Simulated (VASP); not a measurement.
# Ti3Sn (P6_3/mmc) in VASP: a series of runs, part 2 of 2

VASP 6.6.1. Earlier steps stand in the parts before.

## (3) Single point, r2SCAN

This run uses another cell than the first one, of 18.48 Å³/atom.

POSCAR

```
Ti3Sn
1.0
    5.9642743934      0.0000000000      0.0000000000
   -2.9821371967      5.1652133377      0.0000000000
    0.0000000000      0.0000000000      4.7981291990
Ti Sn
6 2
Direct
    0.1642510000      0.3285020000      0.7500000000
    0.6714980000      0.8357490000      0.7500000000
    0.1642510000      0.8357490000      0.7500000000
    0.8357490000      0.6714980000      0.2500000000
    0.3285020000      0.1642510000      0.2500000000
    0.8357490000      0.1642510000      0.2500000000
    0.6666666667      0.3333333333      0.7500000000
    0.3333333333      0.6666666667      0.2500000000
```

INCAR.step1

```
PREC = Accurate
ENCUT = 520
ISMEAR = -1
SIGMA = 0.1
LREAL = F
LASPH = T
NELM = 80
NBANDS = 60
GGA = PE
ALGO = Normal
EDIFF = 1E-4
LWAVE = T
LCHARG = F
```

INCAR.step2

```
PREC = Accurate
ENCUT = 520
EDIFF = 1E-6
ISMEAR = -1
SIGMA = 0.1
LREAL = F
LASPH = T
NELM = 80
ALGO = Normal
ISIF = 2
LWAVE = F
LCHARG = F
METAGGA = R2SCAN
LMIXTAU = T
NBANDS = 60
ISTART = 1
```

KPOINTS

```
Automatic mesh
0
Gamma
  5 5 6
```

Potentials or basis: VASP PAW PBE potentials, release 64 (Ti_sv, Sn_d).

On the command line:

```
> cat potpaw_PBE.64/Ti_sv/POTCAR potpaw_PBE.64/Sn_d/POTCAR > POTCAR
> cp INCAR.step1 INCAR
> mpirun -np 1 vasp_std > vasp.out
> cp INCAR.step2 INCAR
> mpirun -np 1 vasp_std > vasp.out
```

OUTCAR:

```text
PREC = Accurate
   ENCUT = 520
   EDIFF = 1E-6
   ISMEAR = -1
   LREAL = F
   LASPH = T
   NELM = 80
   ISIF = 2
   METAGGA = R2SCAN
   ISTART = 1

 ion  position               nearest neighbor table
   1  0.164  0.329  0.750-   8 2.97   8 2.97   7 2.98   7 2.98
   2  0.671  0.836  0.750-   8 2.97   8 2.97   7 2.98   7 2.98
   3  0.164  0.836  0.750-   8 2.97   8 2.97   7 2.98   7 2.98
   4  0.836  0.671  0.250-   7 2.97   7 2.97   8 2.98   8 2.98
   5  0.329  0.164  0.250-   7 2.97   7 2.97   8 2.98   8 2.98
   6  0.836  0.164  0.250-   7 2.97   7 2.97   8 2.98   8 2.98
   7  0.667  0.333  0.750-   6 2.97   6 2.97   5 2.97   5 2.97   4 2.97   4 2.97   1 2.98   1 2.98
                             2 2.98   3 2.98   3 2.98   2 2.98
   8  0.333  0.667  0.250-   3 2.97   3 2.97   2 2.97   2 2.97   1 2.97   1 2.97   4 2.98   4 2.98
                             5 2.98   6 2.98   6 2.98   5 2.98

  LATTYP: Found a hexagonal cell.
 ALAT       =     5.9642743934
 C/A-ratio  =     0.8044782789

  Lattice vectors:

 A1 = (   5.9642743934,   0.0000000000,   0.0000000000)
 A2 = (  -2.9821371967,   5.1652133377,   0.0000000000)
 A3 = (   0.0000000000,   0.0000000000,   4.7981291990)

Analysis of symmetry for initial positions (statically):
=====================================================================
 Subroutine PRICEL returns:
 Original cell was already a primitive cell.

 Routine SETGRP: Setting up the symmetry group for a
 hexagonal supercell.

 Subroutine GETGRP returns: Found 24 space group operations
 (whereof 12 operations were pure point group operations)
 out of a pool of 24 trial point group operations.

The static configuration has the point symmetry D_3d.
 The point group associated with its full space group is D_6h.

Analysis of symmetry for dynamics (positions and initial velocities):
[... 139 lines left out ...]
     AMIX_MAG =   1.60;   BMIX_MAG =  1.00
  volume/ion in A,a.u.               =      18.48       124.69
  Fermi-wavevector in a.u.,A,eV,Ry     =   1.437150  2.715820 28.101491  2.065401
  Thomas-Fermi vector in A             =   2.556260
   LORBIT       =      0    0 simple, 1 ext, 2 COOP (PROOUT), +10 PAW based schemes
   METAGGA = R2SCAN    functional components
   LHFCALC =     F    Hartree Fock is set to
   AEXX    =    0.0000 exact exchange contribution
   IVDW    =     0    specifies the selected vdW correction
   LEPSILON=     F    determine dielectric tensor
   LRPA    =     F    only Hartree local field effects (RPA)
 non-spin polarized calculation
  energy-cutoff  :      520.00
  volume of cell :      147.81
 maximum number of plane-waves:      4002
 NGX is ok and might be reduce to    48
   NGX = 23   NGY = 23   NGZ = 17

 number of electron     100.0000006 magnetization

 Free energy of the ion-electron system (eV)
  ---------------------------------------------------
  ext. energy  EPLUGINS =         0.00000000
  ---------------------------------------------------
  free energy    TOTEN  =      -129.89429887 eV

  energy without entropy =     -129.61817348  energy(sigma->0) =     -129.75623617

 E-fermi :   9.1199     XC(G=0): -12.4437

 val. band max:        9.1041869923   @ k =   0.2000   0.0000   0.3333
 cond. band min:       9.1364674825   @ k =   0.4000   0.2000   0.3333
 fundamental gap:      0.0322804902
 Fermi energy:         9.1199098990

 k-point     1 :       0.0000    0.0000    0.0000
  band No.  band energies     occupation
      1     -50.1544      2.00000
      2     -50.0868      2.00000
      3     -50.0868      2.00000
      4     -50.0782      2.00000
      5     -50.0499      2.00000
      6     -50.0499      2.00000
[... 1249 lines left out ...]
     59      10.7854      0.00000
     60      10.7854      0.00000

------------------------ aborting loop because EDIFF is reached ----------------------------------------

  FORCE on cell =-STRESS in cart. coord.  units (eV):
  Direction    XX          YY          ZZ          XY          YZ          ZX
  --------------------------------------------------------------------------------------
  -------------------------------------------------------------------------------------
  Total       -3.4580019     -3.4580022     -3.1674705      0.0000000      0.0000000      0.0000000
  in kB      -37.4815888    -37.4815917    -34.3324932      0.0000000      0.0000000      0.0000000
  external PRESSURE =     -36.4318913 kB  Pullay stress =       0.0000000 kB

 VOLUME and BASIS-vectors are now :
 -----------------------------------------------------------------------------
  energy-cutoff  :      520.00
  volume of cell :      147.81
      direct lattice vectors                 reciprocal lattice vectors
     5.964274393  0.000000000  0.000000000     0.167664989  0.096801423  0.000000000
    -2.982137197  5.165213338  0.000000000     0.000000000  0.193602846  0.000000000
     0.000000000  0.000000000  4.798129199     0.000000000  0.000000000  0.208414563

 POSITION                                       TOTAL-FORCE (eV/Angst)
 -----------------------------------------------------------------------------------
      0.00000      1.69678      3.59860         0.000000      0.007688      0.000000
      1.51268      4.31682      3.59860        -0.006658     -0.003844      0.000000
     -1.51268      4.31682      3.59860         0.006658     -0.003844      0.000000
      2.98214      3.46843      1.19953        -0.000000     -0.007688     -0.000000
      1.46946      0.84839      1.19953         0.006658      0.003844      0.000000
      4.49482      0.84839      1.19953        -0.006658      0.003844     -0.000000
      2.98214      1.72174      3.59860         0.000000     -0.000000      0.000000
     -0.00000      3.44348      1.19953        -0.000000     -0.000000      0.000000
 -----------------------------------------------------------------------------------
    total drift:                                0.000000     -0.000000      0.000000

  FREE ENERGIE OF THE ION-ELECTRON SYSTEM (eV)
  ---------------------------------------------------
  free  energy   TOTEN  =      -129.8942988700 eV

  energy  without entropy=     -129.6181734768  energy(sigma->0) =     -129.75623617
```

OSZICAR.step1:

```text
N       E                     dE             d eps       ncg     rms          rms(c)
DAV:   1     0.139552746027E+04    0.13955E+04   -0.49536E+04  2416   0.236E+03
DAV:   2     0.162266842532E+03   -0.12333E+04   -0.12147E+04  2400   0.699E+02
DAV:   3    -0.312376760647E+02   -0.19350E+03   -0.18790E+03  3000   0.238E+02
DAV:   4    -0.614160385457E+02   -0.30178E+02   -0.29406E+02  3512   0.772E+01
DAV:   5    -0.642256123047E+02   -0.28096E+01   -0.27873E+01  3800   0.195E+01    0.206E+01
DAV:   6    -0.571483874401E+02    0.70772E+01   -0.37318E+01  3136   0.333E+01    0.463E+00
DAV:   7    -0.571733184016E+02   -0.24931E-01   -0.30376E+00  3240   0.806E+00    0.363E+00
DAV:   8    -0.571804568205E+02   -0.71384E-02   -0.37492E-01  3352   0.373E+00    0.138E+00
DAV:   9    -0.571885265182E+02   -0.80697E-02   -0.89775E-02  3296   0.149E+00    0.469E-01
DAV:  10    -0.571894205634E+02   -0.89405E-03   -0.32042E-02  3288   0.933E-01    0.813E-02
DAV:  11    -0.571893974570E+02    0.23106E-04   -0.21949E-03  3008   0.259E-01    0.352E-02
DAV:  12    -0.571893912092E+02    0.62478E-05   -0.31241E-04  2336   0.998E-02
   1 F= -.57189391E+02 E0= -.57034733E+02  d E =-.309316E+00
```

Wall time 15 min (1 thread of Oxide Virtual Turin-like, shared host); peak memory 0.35 GiB.

What came out:

- Free energy: -129.8943 eV
- Pressure: -3.6 GPa
- Largest force: 0.008 eV/Å
- Band gap on the k mesh: zero (bands 50 and 51 overlap by 0.41 eV)

Forces in eV/Å, atoms in the order of the input:
```
Ti   0.000  0.008  0.000
Ti  -0.007 -0.004  0.000
Ti   0.007 -0.004  0.000
Ti   0.000 -0.008  0.000
Ti   0.007  0.004  0.000
Ti  -0.007  0.004  0.000
Sn   0.000  0.000  0.000
Sn   0.000  0.000  0.000
```

Stress tensor (GPa, compression positive):
```
-3.75  0.00  0.00
 0.00 -3.75  0.00
 0.00  0.00 -3.43
```

Levels at points of the mesh, in eV from the Fermi level:
```tsv
k point	band 48	band 49	band 50	band 51	band 52	band 53
(0.00, 0.00, 0.00)	-0.95	-0.95	-0.64	0.47	0.47	0.49
(0.00, 0.00, 0.50)	-1.19	-0.42	-0.42	-0.12	-0.12	-0.12
```

Caveat: the cell stands under tension; the PAW data sets were made with another functional, which shifts forces and pressure a little; spin-orbit coupling is left out, which moves the levels of the heavy elements.

## (4) Single point, r2SCAN

This run uses another cell than the first one, of 18.96 Å³/atom.

POSCAR: that of step 3 with these lines changed.

```diff
@@ -2,5 +2,5 @@
 1.0
-    5.9642743934      0.0000000000      0.0000000000
-   -2.9821371967      5.1652133377      0.0000000000
-    0.0000000000      0.0000000000      4.7981291990
+    6.0154723859      0.0000000000      0.0000000000
+   -3.0077361930      5.2095521016      0.0000000000
+    0.0000000000      0.0000000000      4.8393168719
 Ti Sn
```

INCAR.step1

```
SYSTEM = Ti3Sn
PREC = Accurate ; ENCUT = 520
ISMEAR = -1 ; SIGMA = 0.1
LREAL = .FALSE. ; LASPH = .TRUE.
NELM = 60 ; NBANDS = 60
GGA = PE ; ALGO = Normal
EDIFF = 1E-4 ; LWAVE = .TRUE.
LCHARG = .FALSE.
```

INCAR.step2

```
SYSTEM = Ti3Sn
PREC = Accurate ; ENCUT = 520
EDIFF = 1E-7 ; ISMEAR = -1
SIGMA = 0.1 ; LREAL = .FALSE.
LASPH = .TRUE. ; NELM = 60
ALGO = Normal ; ISIF = 2
LWAVE = .FALSE. ; LCHARG = .TRUE.
METAGGA = R2SCAN ; LMIXTAU = .TRUE.
LELF = .TRUE. ; LVHAR = .TRUE.
NBANDS = 60 ; ISTART = 1
```

KPOINTS

```
regular mesh
0
G
  5 5 6
  0 0 0
```

On the command line:

```
> cat potpaw_PBE.64/Ti_sv/POTCAR potpaw_PBE.64/Sn_d/POTCAR > POTCAR
> cp INCAR.step1 INCAR
> mpirun -np 1 vasp_std > vasp.out
> cp INCAR.step2 INCAR
> mpirun -np 1 vasp_std > vasp.out
```

It took 22 min on 1 thread of Oxide Virtual Turin-like, shared host; peak memory 0.36 GiB.

It converged, with:

* Free energy: -129.7770 eV
* Pressure: -6.3 GPa
* Largest force: 0.007 eV/Å
* Band gap on the k mesh: zero (bands 50 and 51 overlap by 0.40 eV)

Forces on the atoms (eV/Å):
```
Ti   0.000 -0.007  0.000
Ti   0.006  0.003  0.000
Ti  -0.006  0.003  0.000
Ti   0.000  0.007  0.000
Ti  -0.006 -0.003  0.000
Ti   0.006 -0.003  0.000
Sn   0.000  0.000  0.000
Sn   0.000  0.000  0.000
```

Stress tensor (GPa, compression positive):
```
-6.36  0.00  0.00
 0.00 -6.36  0.00
 0.00  0.00 -6.10
```

Levels at points of the mesh, in eV from the Fermi level:
```tsv
k point	band 46	band 47	band 48	band 49	band 50	band 51	band 52	band 53	band 54	band 55
(0.00, 0.00, 0.00)	-1.20	-1.12	-0.92	-0.92	-0.65	0.45	0.45	0.48	0.52	0.52
(0.00, 0.00, 0.50)	-1.34	-1.18	-1.18	-0.40	-0.40	-0.11	-0.11	-0.11	-0.11	1.58
```

Caveat: the cell stands under tension; the PAW data sets were made with another functional, which shifts forces and pressure a little; spin-orbit coupling is left out, which moves the levels of the heavy elements.

## (5) Single point, r2SCAN

This run uses another cell than the first one, of 19.44 Å³/atom.

POSCAR: that of step 4 with these lines changed.

```diff
@@ -2,5 +2,5 @@
 1.0
-    6.0154723859      0.0000000000      0.0000000000
-   -3.0077361930      5.2095521016      0.0000000000
-    0.0000000000      0.0000000000      4.8393168719
+    6.0658134074      0.0000000000      0.0000000000
+   -3.0329067037      5.2531487067      0.0000000000
+    0.0000000000      0.0000000000      4.8798151302
 Ti Sn
```

INCAR.step1

```
PREC = Accurate
ENCUT = 520
ISMEAR = -1
SIGMA = 0.1
LREAL = F
LASPH = T
NELM = 60
NBANDS = 60
GGA = PE
ALGO = Normal
EDIFF = 1E-4
LWAVE = T
LCHARG = F
```

INCAR.step2

```
PREC = Accurate
ENCUT = 520
EDIFF = 1E-6
ISMEAR = -1
SIGMA = 0.1
LREAL = F
LASPH = T
NELM = 60
ALGO = Normal
ISIF = 2
LWAVE = F
LCHARG = F
METAGGA = R2SCAN
LMIXTAU = T
NBANDS = 60
ISTART = 1
```

KPOINTS

```
Automatic mesh
0
Gamma
  5 5 6
```

On the command line:

```
> cat potpaw_PBE.64/Ti_sv/POTCAR potpaw_PBE.64/Sn_d/POTCAR > POTCAR
> cp INCAR.step1 INCAR
> mpirun -np 1 vasp_std > vasp.out
> cp INCAR.step2 INCAR
> mpirun -np 1 vasp_std > vasp.out
```

It took 12 min on 1 thread of Oxide Virtual Turin-like, shared host; peak memory 0.36 GiB.

It converged, with:

```yaml
Free_energy: -129.6006 eV
Pressure: -8.6 GPa
Largest_force: 0.022 eV/Å
Band_gap_on_the_k_mesh: zero (bands 50 and 51 overlap by 0.39 eV)
```

Forces on the atoms (eV/Å):
```
Ti   0.000 -0.022  0.000
Ti   0.019  0.011  0.000
Ti  -0.019  0.011  0.000
Ti   0.000  0.022  0.000
Ti  -0.019 -0.011  0.000
Ti   0.019 -0.011  0.000
Sn   0.000  0.000  0.000
Sn   0.000  0.000  0.000
```

Stress tensor (GPa, compression positive):
```
-8.64  0.00  0.00
 0.00 -8.64  0.00
 0.00  0.00 -8.43
```

Levels at points of the mesh, in eV from the Fermi level:
| k point | band 47 | band 48 | band 49 | band 50 | band 51 | band 52 | band 53 | band 54 |
| --- | --- | --- | --- | --- | --- | --- | --- | --- |
| (0.00, 0.00, 0.00) | -1.11 | -0.88 | -0.88 | -0.65 | 0.44 | 0.44 | 0.47 | 0.50 |
| (0.00, 0.00, 0.50) | -1.18 | -1.18 | -0.38 | -0.38 | -0.11 | -0.11 | -0.11 | -0.11 |

Caveat: the cell stands under tension; the PAW data sets were made with another functional, which shifts forces and pressure a little; spin-orbit coupling is left out, which moves the levels of the heavy elements.

## (6) Overview

| cell | gap on the mesh (eV) | pressure (GPa) | largest force (eV/Å) |
| --- | --- | --- | --- |
| a = 5.912, b = 5.912, c = 4.756 Å, angles 90.0, 90.0, 120.0°, 8 atoms | none | -0.6 | 0.02 |
| a = 5.964, b = 5.964, c = 4.798 Å, angles 90.0, 90.0, 120.0°, 8 atoms | none | -3.6 | 0.01 |
| a = 6.015, b = 6.015, c = 4.839 Å, angles 90.0, 90.0, 120.0°, 8 atoms | none | -6.3 | 0.01 |
| a = 6.066, b = 6.066, c = 4.880 Å, angles 90.0, 90.0, 120.0°, 8 atoms | none | -8.6 | 0.02 |

Alike in all rows: task single point; level r2SCAN; potentials or basis VASP PAW PBE potentials, release 64 (Ti_sv, Sn_d); no spin polarisation; k mesh 5 × 5 × 6; cutoff (eV) 520; smearing fermi-dirac 0.1 eV.

Caveats: the PAW data sets were made with another functional, which shifts forces and pressure a little; spin-orbit coupling is left out, which moves the levels of the heavy elements; the cell stands under tension (at least some runs).

Total energies depend on the potentials used, so only differences within one code and one set of settings carry meaning.

The gap in the log of VASP goes by the Fermi energy; the results here count the filled bands.